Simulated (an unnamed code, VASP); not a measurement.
Given: the input of a run of the unnamed code on AlSn.

input.yaml

```yaml
crystal:
  lattice:
    - [4.1981056157, 0.0, 0.0]
    - [-2.0990528078, 3.6356661109, 0.0]
    - [0.0, 0.0, 3.306847]
  atoms:
    - { symbol: Sn, position: [0.331463, 0.66059, 0.495865] }
    - { symbol: Al, position: [0.005642, 0.004275, -0.005453] }
hamiltonian:
  xc: pbesol
  pseudopotentials: { kind: paw }
kpoints:
  mp_grid: { grid: [7, 7, 8] }
scf:
  occupations: { method: fermi_dirac, width: 0.05 }
output:
  forces: true
  stress: true
  eigenvalues: true
```

Potentials or basis: unnamed-code PAW.

The run is started by

```bash
$ dft run input.yaml --threads 1 --pin off --max-ram 3584MiB --backend cpu --events-out ev --progress --plain --runs-dir out
```

Q: Translate it to VASP 6.6.1. Potentials there: VASP PAW PBE potentials, release 64 (Sn_d, Al).

A: As run (the cutoff follows the program's own potentials):

File INCAR:

```
SYSTEM = AlSn
ALGO     = Normal         ! electronic algorithm
EDIFF    = 1E-7           ! SCF threshold, eV
ENCUT    = 520            ! plane-wave cutoff, eV
GGA      = PS             ! functional
ISIF     = 2              ! what is computed and relaxed
ISMEAR   = -1             ! smearing method
LASPH    = .True.         ! aspherical terms in the spheres
LCHARG   = .True.         ! write CHGCAR
LELF     = .True.         ! ELF
LREAL    = .False.        ! projectors in reciprocal space
LVHAR    = .True.       
LWAVE    = .False.        ! write WAVECAR
NBANDS   = 16             ! bands
NELM     = 80             ! most SCF steps
PREC     = Accurate       ! precision mode
SIGMA    = 0.05           ! smearing width, eV
```

Contents of KPOINTS:

```
k-points
0
Gamma
  7 7 8
  0 0 0
```

POSCAR

```
AlSn
1.0
    4.1981056157      0.0000000000      0.0000000000
   -2.0990528078      3.6356661109      0.0000000000
    0.0000000000      0.0000000000      3.3068470000
Sn Al
1 1
Direct
    0.3314630000      0.6605900000      0.4958650000
    0.0056420000      0.0042750000     -0.0054530000
```

Potentials or basis: VASP PAW PBE potentials, release 64 (Sn_d, Al).

Run with:

```console
$ cat potpaw_PBE.64/Sn_d/POTCAR potpaw_PBE.64/Al/POTCAR > POTCAR
$ mpirun -np 1 vasp_std > vasp.out
```

Both were run:

|  | VASP | unnamed code | unnamed code less VASP |
| --- | --- | --- | --- |
| gap on the k mesh at the Fermi level (eV) | none | none | - |
| pressure (GPa) | -1.8 | -1.8 | +0.03 |
| largest component of the traceless stress (GPa) | 0.46 | 0.45 | -0.002 |
| rms of the force components (eV/Å) | 0.082 | 0.082 | +0.0001 |

Atom by atom the forces differ by 0.000 eV/Å (rms over components). A gap of «none» marks a metal or a gap that the smearing closes.

Caveats: the PAW data sets were made with another functional, which shifts forces and pressure a little (VASP); the PAW data sets come from PBE, with cores solved anew for the run's functional, which leaves a small shift of forces and pressure (unnamed code).

Cost of the runs:

|  | unnamed code | VASP |
| --- | --- | --- |
| wall time | 10 s | not given |
| run on | 1 thread | 1 core |
| processor | Intel Xeon at 2.3 GHz | Intel Xeon Platinum 8375C (Ice Lake) |
| launch command | `dft run input.yaml --threads 1 --pin off --max-ram 3584MiB --backend cpu --events-out ev --progress --plain --runs-dir out` | `mpirun -np 1 vasp_std > vasp.out` |

Each time is that of a single run on a host shared with other jobs, which can slow it. A time includes anything else that the run computed. The unnamed code was a development build.
